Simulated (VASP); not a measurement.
# Ti3InC (Pm-3m) in VASP: single point with PBEsol

Aim: the single point of Ti3InC with PBEsol.

Program: VASP 6.6.1. These are calculated values, not measurements. Logs are shortened: lines on timing, memory, paths and dates and some standing lists are left out, and cuts for length are marked.

### Step 1. The cell of the first run

It takes space group Pm-3m (No. 221, cubic). The conventional cell has a = 4.236 Å, b = 4.236 Å, c = 4.236 Å, α = 90.00°, β = 90.00°, γ = 90.00°. Ti (site symmetry 4/mmm) has 2 C at 2.12 Å within 2.8 Å. Within 3.9 Å of In (site symmetry m-3m) lie 12 Ti at 2.99 Å and 8 C at 3.67 Å. C (site symmetry m-3m) has 6 Ti at 2.12 Å within 2.8 Å.

### Step 2. Single point, PBEsol

File INCAR:

```
PREC = Accurate
ENCUT = 600
EDIFF = 1E-6
ISMEAR = 0
SIGMA = 0.1
LREAL = False
LASPH = True
NELM = 120
ALGO = Normal
ISIF = 2
LWAVE = False
LCHARG = False
GGA = PS
NBANDS = 34
GGA_COMPAT = False
```

File KPOINTS:

```
Automatic mesh
0
Gamma
  4 4 4
```

File POSCAR:

```
Ti3InC
1.0
    4.2355610800      0.0000000000      0.0000000000
    0.0000000000      4.2355610800      0.0000000000
    0.0000000000      0.0000000000      4.2355610800
Ti In C
3 1 1
Direct
    0.5000000000      0.5000000000      0.0000000000
    0.5000000000      0.0000000000      0.5000000000
    0.0000000000      0.5000000000      0.5000000000
    0.0000000000      0.0000000000      0.0000000000
    0.5000000000      0.5000000000      0.5000000000
```

Potentials or basis: VASP PAW PBE potentials, release 64 (Ti_sv, In_d, C).

The run is started by

```sh
cat potpaw_PBE.64/Ti_sv/POTCAR potpaw_PBE.64/In_d/POTCAR potpaw_PBE.64/C/POTCAR > POTCAR
mpirun -np 1 vasp_std > vasp.out
```

OUTCAR:

```text
PREC = Accurate
   ENCUT = 600
   EDIFF = 1E-6
   ISMEAR = 0
   LREAL = False
   LASPH = True
   NELM = 120
   ISIF = 2
   GGA = PS

 ion  position               nearest neighbor table
   1  0.500  0.500  0.000-   5 2.12   5 2.12   4 2.99   4 2.99   4 2.99   4 2.99
   2  0.500  0.000  0.500-   5 2.12   5 2.12   4 2.99   4 2.99   4 2.99   4 2.99
   3  0.000  0.500  0.500-   5 2.12   5 2.12   4 2.99   4 2.99   4 2.99   4 2.99
   4  0.000  0.000  0.000-   1 2.99   2 2.99   3 2.99   2 2.99   3 2.99   1 2.99   3 2.99   3 2.99
                             1 2.99   2 2.99   2 2.99   1 2.99
   5  0.500  0.500  0.500-   1 2.12   2 2.12   3 2.12   1 2.12   2 2.12   3 2.12

  LATTYP: Found a simple cubic cell.
 ALAT       =     4.2355610800

  Lattice vectors:

 A1 = (   4.2355610800,   0.0000000000,   0.0000000000)
 A2 = (   0.0000000000,   4.2355610800,   0.0000000000)
 A3 = (   0.0000000000,   0.0000000000,   4.2355610800)

Analysis of symmetry for initial positions (statically):
=====================================================================
 Subroutine PRICEL returns:
 Original cell was already a primitive cell.

 Routine SETGRP: Setting up the symmetry group for a
 simple cubic supercell.

 Subroutine GETGRP returns: Found 48 space group operations
 (whereof 48 operations were pure point group operations)
 out of a pool of 48 trial point group operations.

The static configuration has the point symmetry O_h .

Analysis of symmetry for dynamics (positions and initial velocities):
=====================================================================
 Subroutine PRICEL returns:
 Original cell was already a primitive cell.

 Routine SETGRP: Setting up the symmetry group for a
 simple cubic supercell.

 Subroutine GETGRP returns: Found 48 space group operations
 (whereof 48 operations were pure point group operations)
 out of a pool of 48 trial point group operations.

The dynamic configuration has the point symmetry O_h .

 Subroutine INISYM returns: Found 48 space group operations
 (whereof 48 operations are pure point group operations),
 and found     1 'primitive' translations

----------------------------------------------------------------------------------------

                                     Primitive cell

  volume of cell :      75.9859

  direct lattice vectors                    reciprocal lattice vectors
     4.235561080  0.000000000  0.000000000     0.236096229  0.000000000  0.000000000
     0.000000000  4.235561080  0.000000000     0.000000000  0.236096229  0.000000000
     0.000000000  0.000000000  4.235561080     0.000000000  0.000000000  0.236096229

  length of vectors
     4.235561080  4.235561080  4.235561080     0.236096229  0.236096229  0.236096229

  position of ions in fractional coordinates (direct lattice)
     0.500000000  0.500000000  0.000000000
     0.500000000  0.000000000  0.500000000
     0.000000000  0.500000000  0.500000000
     0.000000000  0.000000000  0.000000000
     0.500000000  0.500000000  0.500000000

  ion indices of the primitive-cell ions
   primitive index   ion index
                 1           1
                 2           2
                 3           3
                 4           4
                 5           5

----------------------------------------------------------------------------------------

 KPOINTS: Automatic mesh

Automatic generation of k-mesh.
 Grid dimensions read from file:
 generate k-points for:    4    4    4

 Generating k-lattice:

  Cartesian coordinates                     Fractional coordinates (reciprocal lattice)
     0.059024057  0.000000000  0.000000000     0.250000000  0.000000000  0.000000000
     0.000000000  0.059024057  0.000000000     0.000000000  0.250000000  0.000000000
     0.000000000  0.000000000  0.059024057     0.000000000  0.000000000  0.250000000

  Length of vectors
     0.059024057  0.059024057  0.059024057

  Shift w.r.t. Gamma in fractional coordinates (k-lattice)
     0.000000000  0.000000000  0.000000000

 Subroutine IBZKPT returns following result:
 ===========================================

 Found     10 irreducible k-points:

 Following reciprocal coordinates:
            Coordinates               Weight
  0.000000  0.000000  0.000000      1.000000
  0.250000  0.000000  0.000000      6.000000
  0.500000  0.000000  0.000000      3.000000
  0.250000  0.250000  0.000000     12.000000
  0.500000  0.250000  0.000000     12.000000
  0.500000  0.500000  0.000000      3.000000
  0.250000  0.250000  0.250000      8.000000
  0.500000  0.250000  0.250000     12.000000
  0.500000  0.500000  0.250000      6.000000
  0.500000  0.500000  0.500000      1.000000
   k-points           NKPTS =     10   k-points in BZ     NKDIM =     10   number of bands    NBANDS=     34
   number of dos      NEDOS =    301   number of ions     NIONS =      5
   total plane-waves  NPLWV =  46656
   dimension x,y,z NGX =    36 NGY =   36 NGZ =   36
   dimension x,y,z NGXF=    72 NGYF=   72 NGZF=   72
   ions per type =               3   1   1
   NGX,Y,Z   is equivalent  to a cutoff of  14.13, 14.13, 14.13 a.u.
   NGXF,Y,Z  is equivalent  to a cutoff of  28.26, 28.26, 28.26 a.u.
 SYSTEM =  unknown system
   PREC   = accura    normal or accurate (medium, high low for compatibility)
   ISTART =      0    job   : 0-new  1-cont  2-samecut
   ICHARG =      2    charge: 1-file 2-atom 10-const
   ISPIN  =      1    spin polarized calculation?
   LNONCOLLINEAR =      F non collinear calculations
   LSORBIT =      F    spin-orbit coupling
   LASPH  =      T    aspherical Exc in radial PAW
   ENCUT  =  600.0 eV  44.10 Ry    6.64 a.u.   8.46  8.46  8.46*2*pi/ulx,y,z
   NELM   =    120;   NELMIN=  2; NELMDL= -5     # of ELM steps
   EDIFF  = 0.1E-05   stopping-criterion for ELM
   LREAL  =      F    real-space projection
[... 7 lines left out ...]
   TEBEG  =    0.0;   TEEND  =   0.0 temperature during run
   PSTRESS=    0.0 pullay stress
   NELECT =      53.0000    total number of electrons
   NUPDOWN=      -1.0000    fix difference up-down
   EMIN   =  10.00;   EMAX   =-10.00  energy-range for DOS
   EFERMI =   0.00;   METHOD = LEGACY
   ISMEAR =     0;   SIGMA  =   0.10  broadening in eV -4-tet -1-fermi 0-gaus
   EFERMI_NEDOS =   21; number of points for ismear=-14 and -15
   IALGO  =     38    algorithm
   IMIX   =      4    mixing-type and parameters
     AMIX     =   0.40;   BMIX     =  1.00
     AMIX_MAG =   1.60;   BMIX_MAG =  1.00
  volume/ion in A,a.u.               =      15.20       102.56
  Fermi-wavevector in a.u.,A,eV,Ry     =   1.451853  2.743603 28.679391  2.107876
  Thomas-Fermi vector in A             =   2.569302
   LORBIT       =      0    0 simple, 1 ext, 2 COOP (PROOUT), +10 PAW based schemes
   GGA     = PS    functional components
   LHFCALC =     F    Hartree Fock is set to
   AEXX    =    0.0000 exact exchange contribution
   IVDW    =     0    specifies the selected vdW correction
   LEPSILON=     F    determine dielectric tensor
   LRPA    =     F    only Hartree local field effects (RPA)
 non-spin polarized calculation
 Gauss-broadening in eV      SIGMA  =   0.10
  energy-cutoff  :      600.00
  volume of cell :       75.99
 maximum number of plane-waves:      2560
 NGX is ok and might be reduce to    36
   NGX = 17   NGY = 17   NGZ = 17

 number of electron      52.9999990 magnetization

 Free energy of the ion-electron system (eV)
  ---------------------------------------------------
  ext. energy  EPLUGINS =         0.00000000
  ---------------------------------------------------
  free energy    TOTEN  =       -40.73941173 eV

  energy without entropy =      -40.71566073  energy(sigma->0) =      -40.72753623

 E-fermi :   9.1703     XC(G=0): -11.9099

 val. band max:        9.1067297134   @ k =   0.5000   0.2500   0.2500
 cond. band min:       9.1967988030   @ k =   0.5000   0.2500   0.2500
 fundamental gap:      0.0900690895
 Fermi energy:         9.1703441063

 k-point     1 :       0.0000    0.0000    0.0000
  band No.  band energies     occupation
      1     -47.6245      2.00000
      2     -47.5310      2.00000
      3     -47.5310      2.00000
      4     -24.1424      2.00000
      5     -24.1424      2.00000
      6     -24.1424      2.00000
[... 26 lines left out ...]
     33      11.6236      0.00000
     34      11.6236      0.00000

 k-point     2 :       0.2500    0.0000    0.0000
  band No.  band energies     occupation
      1     -47.6125      2.00000
      2     -47.5429      2.00000
      3     -47.5309      2.00000
      4     -24.1128      2.00000
      5     -24.1128      2.00000
      6     -24.0974      2.00000
[... 26 lines left out ...]
     33      11.5960      0.00000
     34      12.2756      0.00000

 k-point     3 :       0.5000    0.0000    0.0000
  band No.  band energies     occupation
      1     -47.5932      2.00000
      2     -47.5622      2.00000
      3     -47.5308      2.00000
      4     -24.0717      2.00000
      5     -24.0717      2.00000
      6     -24.0185      2.00000
[... 26 lines left out ...]
     33      11.2847      0.00000
     34      12.2145      0.00000
[... 186 lines left out ...]
 k-point     9 :       0.5000    0.5000    0.2500
  band No.  band energies     occupation
      1     -47.5618      2.00000
      2     -47.5618      2.00000
      3     -47.5618      2.00000
      4     -24.2086      2.00000
      5     -24.1349      2.00000
      6     -24.0887      2.00000
[... 26 lines left out ...]
     33      11.0041      0.00000
     34      11.6927      0.00000

 k-point    10 :       0.5000    0.5000    0.5000
  band No.  band energies     occupation
      1     -47.5617      2.00000
      2     -47.5617      2.00000
      3     -47.5617      2.00000
      4     -24.2805      2.00000
      5     -24.1337      2.00000
      6     -24.1337      2.00000
[... 26 lines left out ...]
     33      10.9815      0.00000
     34      12.1050      0.00000

------------------------ aborting loop because EDIFF is reached ----------------------------------------

  FORCE on cell =-STRESS in cart. coord.  units (eV):
  Direction    XX          YY          ZZ          XY          YZ          ZX
  --------------------------------------------------------------------------------------
  -------------------------------------------------------------------------------------
  Total       -1.8064423     -1.8064423     -1.8064423      0.0000000      0.0000000     -0.0000000
  in kB      -38.0891984    -38.0891984    -38.0891984      0.0000000      0.0000000     -0.0000000
  external PRESSURE =     -38.0891984 kB  Pullay stress =       0.0000000 kB

 VOLUME and BASIS-vectors are now :
 -----------------------------------------------------------------------------
  energy-cutoff  :      600.00
  volume of cell :       75.99
      direct lattice vectors                 reciprocal lattice vectors
     4.235561080  0.000000000  0.000000000     0.236096229  0.000000000  0.000000000
     0.000000000  4.235561080  0.000000000     0.000000000  0.236096229  0.000000000
     0.000000000  0.000000000  4.235561080     0.000000000  0.000000000  0.236096229

 POSITION                                       TOTAL-FORCE (eV/Angst)
 -----------------------------------------------------------------------------------
      2.11778      2.11778      0.00000         0.000000      0.000000      0.000000
      2.11778      0.00000      2.11778         0.000000      0.000000      0.000000
      0.00000      2.11778      2.11778         0.000000      0.000000      0.000000
      0.00000      0.00000      0.00000         0.000000      0.000000      0.000000
      2.11778      2.11778      2.11778         0.000000      0.000000      0.000000
 -----------------------------------------------------------------------------------
    total drift:                                0.000000      0.000000      0.000000

  FREE ENERGIE OF THE ION-ELECTRON SYSTEM (eV)
  ---------------------------------------------------
  free  energy   TOTEN  =       -40.7394117294 eV

  energy  without entropy=      -40.7156607329  energy(sigma->0) =      -40.72753623
```

Wall time 37 s (1 thread of Intel Xeon 8481C, shared host); peak memory 0.21 GiB.

Results:

```yaml
Free_energy: -40.7394 eV
Pressure: -3.8 GPa
Band_gap_on_the_k_mesh: zero (an odd number of electrons rules out a gap without spin polarisation)
```

Caveat: the k points lie up to 0.37 Å⁻¹ apart, too coarse for converged energies and pressures of a metal; the PAW data sets were made with another functional, which shifts forces and pressure a little; spin-orbit coupling is left out, which moves the levels of the heavy elements.

The gap in the log of VASP goes by the Fermi energy; the results here count the filled bands.